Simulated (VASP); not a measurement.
# HfTe2 in VASP: further runs

Runs on HfTe2. Level: PBE. Tasks: relaxation of cell and atoms.

Everything below comes from runs of VASP 6.6.1. Logs are shortened: lines on timing, memory, paths and dates and some standing lists are left out, and cuts for length are marked.

### 1 The structure

The cell holds a slab with vacuum, 6 atoms: a = 3.992 Å, b = 3.992 Å, c = 28.511 Å, α = 90.00°, β = 90.00°, γ = 120.00°.

### 2 Relaxation of cell and atoms, PBE

The input, INCAR:

```
SYSTEM = HfTe2
ALGO = Normal
EDIFF = 1E-6
EDIFFG = -0.01
ENCUT = 600
GGA = PE
IBRION = 2
ISIF = 3
ISMEAR = 0
LASPH = .True.
LATTICE_CONSTRAINTS = .TRUE. .TRUE. .FALSE.
LCHARG = .False.
LREAL = .False.
LWAVE = .False.
NELM = 80
NSW = 90
PREC = Accurate
SIGMA = 0.03
```

The input, KPOINTS:

```
k-points
0
Gamma
  9 9 1
  0 0 0
```

The input, POSCAR:

```
HfTe2
1.0
    3.9924001500      0.0000000000      0.0000000000
   -1.9962000800      3.4575199500      0.0000000000
    0.0000000000      0.0000000000     28.5105784500
Te Hf
4 2
Direct
    0.6666666700      0.3333333400      0.3156723000
    0.3333333300      0.6666666600      0.4376696800
    0.6666666700      0.3333333400      0.5623303200
    0.3333333300      0.6666666600      0.6843277000
    0.0000000000      0.0000000000      0.3766709900
    0.0000000000      0.0000000000      0.6233290100
```

Potentials or basis: VASP PAW PBE potentials, release 64 (Te, Hf_pv).

Started as:

```console
> cat potpaw_PBE.64/Te/POTCAR potpaw_PBE.64/Hf_pv/POTCAR > POTCAR
> mpirun -np 1 vasp_std > vasp.out
```

OUTCAR:

```text
SYSTEM = HfTe2
   EDIFF = 1E-6
   EDIFFG = -0.01
   ENCUT = 600
   GGA = PE
   IBRION = 2
   ISIF = 3
   ISMEAR = 0
   LASPH = .True.
   LREAL = .False.
   NELM = 80
   NSW = 90
   PREC = Accurate

 ion  position               nearest neighbor table
   1  0.667  0.333  0.316-   5 2.89   5 2.89   5 2.89
   2  0.333  0.667  0.438-   5 2.89   5 2.89   5 2.89
   3  0.667  0.333  0.562-   6 2.89   6 2.89   6 2.89
   4  0.333  0.667  0.684-   6 2.89   6 2.89   6 2.89
   5  0.000  0.000  0.377-   2 2.89   1 2.89   1 2.89   2 2.89   1 2.89   2 2.89
   6  0.000  0.000  0.623-   4 2.89   3 2.89   3 2.89   4 2.89   3 2.89   4 2.89

  LATTYP: Found a hexagonal cell.
 ALAT       =     3.9924001500
 C/A-ratio  =     7.1412126487

  Lattice vectors:

 A1 = (   3.9924001500,   0.0000000000,   0.0000000000)
 A2 = (  -1.9962000800,   3.4575199500,   0.0000000000)
 A3 = (   0.0000000000,   0.0000000000,  28.5105784500)

Analysis of symmetry for initial positions (statically):
=====================================================================
 Subroutine PRICEL returns:
 Original cell was already a primitive cell.

 Routine SETGRP: Setting up the symmetry group for a
 hexagonal supercell.

 Subroutine GETGRP returns: Found 12 space group operations
 (whereof 12 operations were pure point group operations)
 out of a pool of 24 trial point group operations.

The static configuration has the point symmetry D_3d.

Analysis of symmetry for dynamics (positions and initial velocities):
=====================================================================
 Subroutine PRICEL returns:
 Original cell was already a primitive cell.

 Routine SETGRP: Setting up the symmetry group for a
 hexagonal supercell.

 Subroutine GETGRP returns: Found 12 space group operations
 (whereof 12 operations were pure point group operations)
 out of a pool of 24 trial point group operations.

The dynamic configuration has the point symmetry D_3d.

 Subroutine INISYM returns: Found 12 space group operations
 (whereof 12 operations are pure point group operations),
 and found     1 'primitive' translations

----------------------------------------------------------------------------------------

                                     Primitive cell

  volume of cell :     393.5544

  direct lattice vectors                    reciprocal lattice vectors
     3.992400150  0.000000000  0.000000000     0.250475895  0.144612326  0.000000000
    -1.996200080  3.457519950  0.000000000     0.000000000  0.289224651  0.000000000
     0.000000000  0.000000000 28.510578450     0.000000000  0.000000000  0.035074700

[... 86 lines left out ...]
   POTIM  = 0.5000    time-step for ionic-motion
   TEBEG  =    0.0;   TEEND  =   0.0 temperature during run
   PSTRESS=    0.0 pullay stress
   NELECT =      44.0000    total number of electrons
   NUPDOWN=      -1.0000    fix difference up-down
   EMIN   =  10.00;   EMAX   =-10.00  energy-range for DOS
   EFERMI =   0.00;   METHOD = LEGACY
   ISMEAR =     0;   SIGMA  =   0.03  broadening in eV -4-tet -1-fermi 0-gaus
   EFERMI_NEDOS =   21; number of points for ismear=-14 and -15
   IALGO  =     38    algorithm
   IMIX   =      4    mixing-type and parameters
     AMIX     =   0.40;   BMIX     =  1.00
     AMIX_MAG =   1.60;   BMIX_MAG =  1.00
  volume/ion in A,a.u.               =      65.59       442.64
  Fermi-wavevector in a.u.,A,eV,Ry     =   0.788662  1.490355  8.462652  0.621987
  Thomas-Fermi vector in A             =   1.893648
   LORBIT       =      0    0 simple, 1 ext, 2 COOP (PROOUT), +10 PAW based schemes
   GGA     = PE    functional components
   LHFCALC =     F    Hartree Fock is set to
   AEXX    =    0.0000 exact exchange contribution
   IVDW    =     0    specifies the selected vdW correction
   LEPSILON=     F    determine dielectric tensor
   LRPA    =     F    only Hartree local field effects (RPA)
 conjugate gradient relaxation of ions
 non-spin polarized calculation
 Gauss-broadening in eV      SIGMA  =   0.03
  energy-cutoff  :      600.00
  volume of cell :      393.55
 maximum number of plane-waves:     13236
 NGX is ok and might be reduce to    32
   NGX = 15   NGY = 15   NGZ =113

--------------------------------------- Ionic step        1  -------------------------------------------

 number of electron      43.9999998 magnetization

 Free energy of the ion-electron system (eV)
  ---------------------------------------------------
  ext. energy  EPLUGINS =         0.00000000
  ---------------------------------------------------
  free energy    TOTEN  =       -37.34918696 eV

  energy without entropy =      -37.34804414  energy(sigma->0) =      -37.34861555

------------------------ aborting loop because EDIFF is reached ----------------------------------------

  FORCE on cell =-STRESS in cart. coord.  units (eV):
  Direction    XX          YY          ZZ          XY          YZ          ZX
  --------------------------------------------------------------------------------------
  -------------------------------------------------------------------------------------
  Total        0.2178220      0.2178220      1.4607395     -0.0000000      0.0000000      0.0000000
  in kB        0.8867630      0.8867630      5.9467347     -0.0000000      0.0000000      0.0000000
  external PRESSURE =       2.5734202 kB  Pullay stress =       0.0000000 kB
[... 101 lines left out ...]
  FREE ENERGIE OF THE ION-ELECTRON SYSTEM (eV)
  ---------------------------------------------------
  free  energy   TOTEN  =       -37.3545661873 eV

  energy  without entropy=      -37.3534233114  energy(sigma->0) =      -37.35399475

[... ionic steps 4 to 10 ...]

--------------------------------------- Ionic step       11  -------------------------------------------

 number of electron      43.9999998 magnetization

------------------------ aborting loop because EDIFF is reached ----------------------------------------
[... 75 lines left out ...]
--------------------------------------- Ionic step       13  -------------------------------------------

 number of electron      43.9999998 magnetization

 Free energy of the ion-electron system (eV)
  ---------------------------------------------------
  ext. energy  EPLUGINS =         0.00000000
  ---------------------------------------------------
  free energy    TOTEN  =       -37.35983948 eV

  energy without entropy =      -37.35869676  energy(sigma->0) =      -37.35926812

 E-fermi :  -0.0443     XC(G=0):  -4.8886

 val. band max:       -0.0533970484   @ k =   0.4444   0.0000   0.0000
 cond. band min:       0.0536769539   @ k =   0.4444   0.0000   0.0000
 fundamental gap:      0.1070740024
 Fermi energy:        -0.0442600563

 k-point     1 :       0.0000    0.0000    0.0000
  band No.  band energies     occupation
      1     -31.6584      2.00000
      2     -31.6584      2.00000
      3     -31.6584      2.00000
      4     -31.6584      2.00000
      5     -31.6523      2.00000
      6     -31.6523      2.00000
[... 370 lines left out ...]
  FREE ENERGIE OF THE ION-ELECTRON SYSTEM (eV)
  ---------------------------------------------------
  free  energy   TOTEN  =       -37.3598394768 eV

  energy  without entropy=      -37.3586967608  energy(sigma->0) =      -37.35926812

 reached required accuracy - stopping structural energy minimisation
```

OSZICAR:

```text
N       E                     dE             d eps       ncg     rms          rms(c)
DAV:   1     0.250469283833E+03    0.25047E+03   -0.19892E+04   776   0.145E+03
DAV:   2    -0.158086309913E+02   -0.26628E+03   -0.26226E+03   824   0.241E+02
DAV:   3    -0.384473394276E+02   -0.22639E+02   -0.22261E+02   764   0.639E+01
[... 109 lines left out ...]
DAV:   3    -0.373598530015E+02    0.27308E-04   -0.90570E-05   762   0.559E-02    0.464E-02
DAV:   4    -0.373598467607E+02    0.62408E-05   -0.17669E-05   806   0.196E-02    0.293E-02
DAV:   5    -0.373598418610E+02    0.48997E-05   -0.36117E-06   604   0.102E-02    0.183E-02
DAV:   6    -0.373598393623E+02    0.24987E-05   -0.88960E-06   702   0.152E-02    0.600E-03
DAV:   7    -0.373598394768E+02   -0.11457E-06   -0.64050E-07   378   0.424E-03
  13 F= -.37359839E+02 E0= -.37359268E+02  d E =-.727489E-04
```

CONTCAR:

```text
HfTe2
   1.00000000000000
     3.9742416248632471    0.0000000000265146    0.0000000000000000
    -1.9871208173859201    3.4417942059501478    0.0000000000000000
     0.0000000000000000    0.0000000000000000   28.5105784500000006
  Te              Hf
     4     2
Direct
     0.6666666699999979    0.3333333400000029    0.3144961288614122
     0.3333333300000021    0.6666666599999971    0.4385466488797151
     0.6666666699999979    0.3333333400000029    0.5614533511202850
     0.3333333300000021    0.6666666599999971    0.6855038711385877
     0.0000000000000000    1.0000000000000000    0.3765956341237846
     0.0000000000000000    1.0000000000000000    0.6234043658762155

  0.00000000E+00  0.00000000E+00  0.00000000E+00
  0.00000000E+00  0.00000000E+00  0.00000000E+00
  0.00000000E+00  0.00000000E+00  0.00000000E+00
  0.00000000E+00  0.00000000E+00  0.00000000E+00
  0.00000000E+00  0.00000000E+00  0.00000000E+00
  0.00000000E+00  0.00000000E+00  0.00000000E+00
```

It took 12 min on 1 thread of Intel Xeon 6975P-C (Granite Rapids), shared host; peak memory 0.66 GiB.

Results:

| Property | Result |
| --- | --- |
| Free energy | -37.3598 eV |
| Relaxed volume | 65.00 Å³/atom |
| Relaxed cell | a = 3.974 Å, b = 3.974 Å, c = 28.511 Å, α = 90.00°, β = 90.00°, γ = 120.00° |
| Space group after relaxing (to 0.05 Å) | P-3m1 (No. 164) |
| Energy gained by relaxing | 1.8 meV/atom |
| Ionic steps | 13 |
| Largest force after relaxing | 0.010 eV/Å |
| Band gap on the k mesh | none (metal or under the smearing width) |

Forces on the atoms (eV/Å):
```
Te   0.000  0.000 -0.010
Te   0.000  0.000 -0.008
Te   0.000  0.000  0.008
Te   0.000  0.000  0.010
Hf   0.000  0.000 -0.002
Hf   0.000  0.000  0.002
```

The path:
```tsv
step	energy change (eV)	largest force (eV/Å)	pressure (GPa)	volume (Å³)
1	0.0000	0.2170	0.26	393.55
2	-0.0051	0.0897	-0.02	394.93
3	-0.0054	0.0558	-0.08	395.31
4	-0.0093	0.0290	-0.02	392.62
5	-0.0105	0.0322	0.04	389.89
6	-0.0105	0.0308	0.03	390.19
7	-0.0105	0.0304	0.03	390.29
8	-0.0102	0.0255	0.00	391.46
9	-0.0105	0.0299	0.02	390.39
10	-0.0106	0.0111	0.02	390.39
11	-0.0106	0.0123	0.02	390.39
12	-0.0106	0.0117	0.01	390.29
13	-0.0107	0.0097	0.03	389.98
```

Final structure:
```
CELL_PARAMETERS angstrom
3.97424 0.00000 0.00000
-1.98712 3.44179 0.00000
0.00000 0.00000 28.51058
ATOMIC_POSITIONS crystal
Te 0.66667 0.33333 0.31450
Te 0.33333 0.66667 0.43855
Te 0.66667 0.33333 0.56145
Te 0.33333 0.66667 0.68550
Hf 0.00000 0.00000 0.37660
Hf 0.00000 0.00000 0.62340
```

Caveat: without dispersion, layers of such crystals drift apart on relaxing, which shifts levels and gaps; volumes and pressures include the vacuum. Spin-orbit coupling is left out, which matters for the levels of Hf, Te.

### 3 Relaxation of cell and atoms, PBE

This run uses another cell than the first one, of 65.00 Å³/atom, 0.991 times its volume.

Edit INCAR of step 2 so:

```diff
@@ -2,4 +2,4 @@
 ALGO = Normal
-EDIFF = 1E-6
-EDIFFG = -0.01
+EDIFF = 1E-7
+EDIFFG = -0.005
 ENCUT = 600
```

KPOINTS is that of step 2.

The input, POSCAR:

```
HfTe2                                   
1.0
    3.9742416249      0.0000000000      0.0000000000
   -1.9871208174      3.4417942060      0.0000000000
    0.0000000000      0.0000000000     28.5105784500
  Te              Hf            
     4     2
Direct
     0.6666666699999979    0.3333333400000029    0.3144961288614122
     0.3333333300000021    0.6666666599999971    0.4385466488797151
     0.6666666699999979    0.3333333400000029    0.5614533511202850
     0.3333333300000021    0.6666666599999971    0.6855038711385877
     0.0000000000000000    1.0000000000000000    0.3765956341237846
     0.0000000000000000    1.0000000000000000    0.6234043658762155
```

Potentials or basis: VASP PAW PBE potentials, release 64 (Te, Hf_pv).

Started as:

```console
> cat potpaw_PBE.64/Te/POTCAR potpaw_PBE.64/Hf_pv/POTCAR > POTCAR
> mpirun -np 1 vasp_std > vasp.out
```

Wall time 28 min (1 thread of Intel Xeon 6975P-C (Granite Rapids), shared host); peak memory 0.66 GiB.

It converged, with:

| Property | Result |
| --- | --- |
| Free energy | -37.3610 eV |
| Relaxed volume | 65.01 Å³/atom |
| Relaxed cell | a = 3.975 Å, b = 3.975 Å, c = 28.511 Å, α = 90.00°, β = 90.00°, γ = 120.00° |
| Space group after relaxing (to 0.05 Å) | P-3m1 (No. 164) |
| Energy gained by relaxing | 0.2 meV/atom |
| Ionic steps | 22 |
| Band gap on the k mesh | none (metal or under the smearing width) |

Forces in eV/Å, atoms in the order of the input:
```
Te   0.000  0.000 -0.001
Te   0.000  0.000 -0.001
Te   0.000  0.000  0.001
Te   0.000  0.000  0.001
Hf   0.000  0.000  0.003
Hf   0.000  0.000 -0.003
```

The path:
```tsv
step	energy change (eV)	largest force (eV/Å)	pressure (GPa)	volume (Å³)
1	0.0000	0.0097	0.03	389.98
2	0.0000	0.0108	0.01	390.22
3	0.0000	0.0112	0.01	390.25
4	0.0000	0.0087	0.01	390.27
5	-0.0001	0.0142	0.01	390.33
6	-0.0001	0.0257	0.03	390.45
7	-0.0002	0.0244	0.03	390.47
8	-0.0002	0.0205	0.03	390.51
9	-0.0003	0.0144	0.02	390.60
10	-0.0003	0.0233	0.02	390.79
11	-0.0003	0.0411	0.00	391.15
12	-0.0003	0.0294	0.01	390.91
13	-0.0004	0.0299	0.01	390.88
14	-0.0005	0.0302	0.02	390.77
15	-0.0007	0.0311	0.03	390.56
16	-0.0010	0.0330	0.05	390.13
17	-0.0010	0.0369	0.08	389.27
18	-0.0010	0.0355	0.07	389.60
19	-0.0011	0.0307	0.06	389.66
20	-0.0012	0.0162	0.03	389.86
21	-0.0012	0.0129	-0.03	390.26
22	-0.0013	0.0026	0.00	390.08
```

Final structure:
```cif
data_structure
_symmetry_space_group_name_H-M 'P 1'
_symmetry_Int_Tables_number 1
_cell_length_a 3.9747
_cell_length_b 3.9747
_cell_length_c 28.5106
_cell_angle_alpha 90.000
_cell_angle_beta 90.000
_cell_angle_gamma 120.000
_cell_volume 390.08
loop_
_atom_site_label
_atom_site_type_symbol
_atom_site_fract_x
_atom_site_fract_y
_atom_site_fract_z
_atom_site_occupancy
Te1 Te 0.66667 0.33333 0.31171 1
Te2 Te 0.33333 0.66667 0.43582 1
Te3 Te 0.66667 0.33333 0.56418 1
Te4 Te 0.33333 0.66667 0.68829 1
Hf1 Hf 0.00000 0.00000 0.37382 1
Hf2 Hf 0.00000 0.00000 0.62618 1
```

Levels at points of the mesh, in eV from the Fermi level:
| k point | band 18 | band 19 | band 20 | band 21 | band 22 | band 23 | band 24 | band 25 | band 26 |
| --- | --- | --- | --- | --- | --- | --- | --- | --- | --- |
| (0.00, 0.00, 0.00) | -0.92 | 0.30 | 0.30 | 0.35 | 0.35 | 0.92 | 0.92 | 0.92 | 0.92 |

Caveat: without dispersion, layers of such crystals drift apart on relaxing, which shifts levels and gaps; volumes and pressures include the vacuum. The run has no spin-orbit coupling, so splittings on Hf, Te are missing.
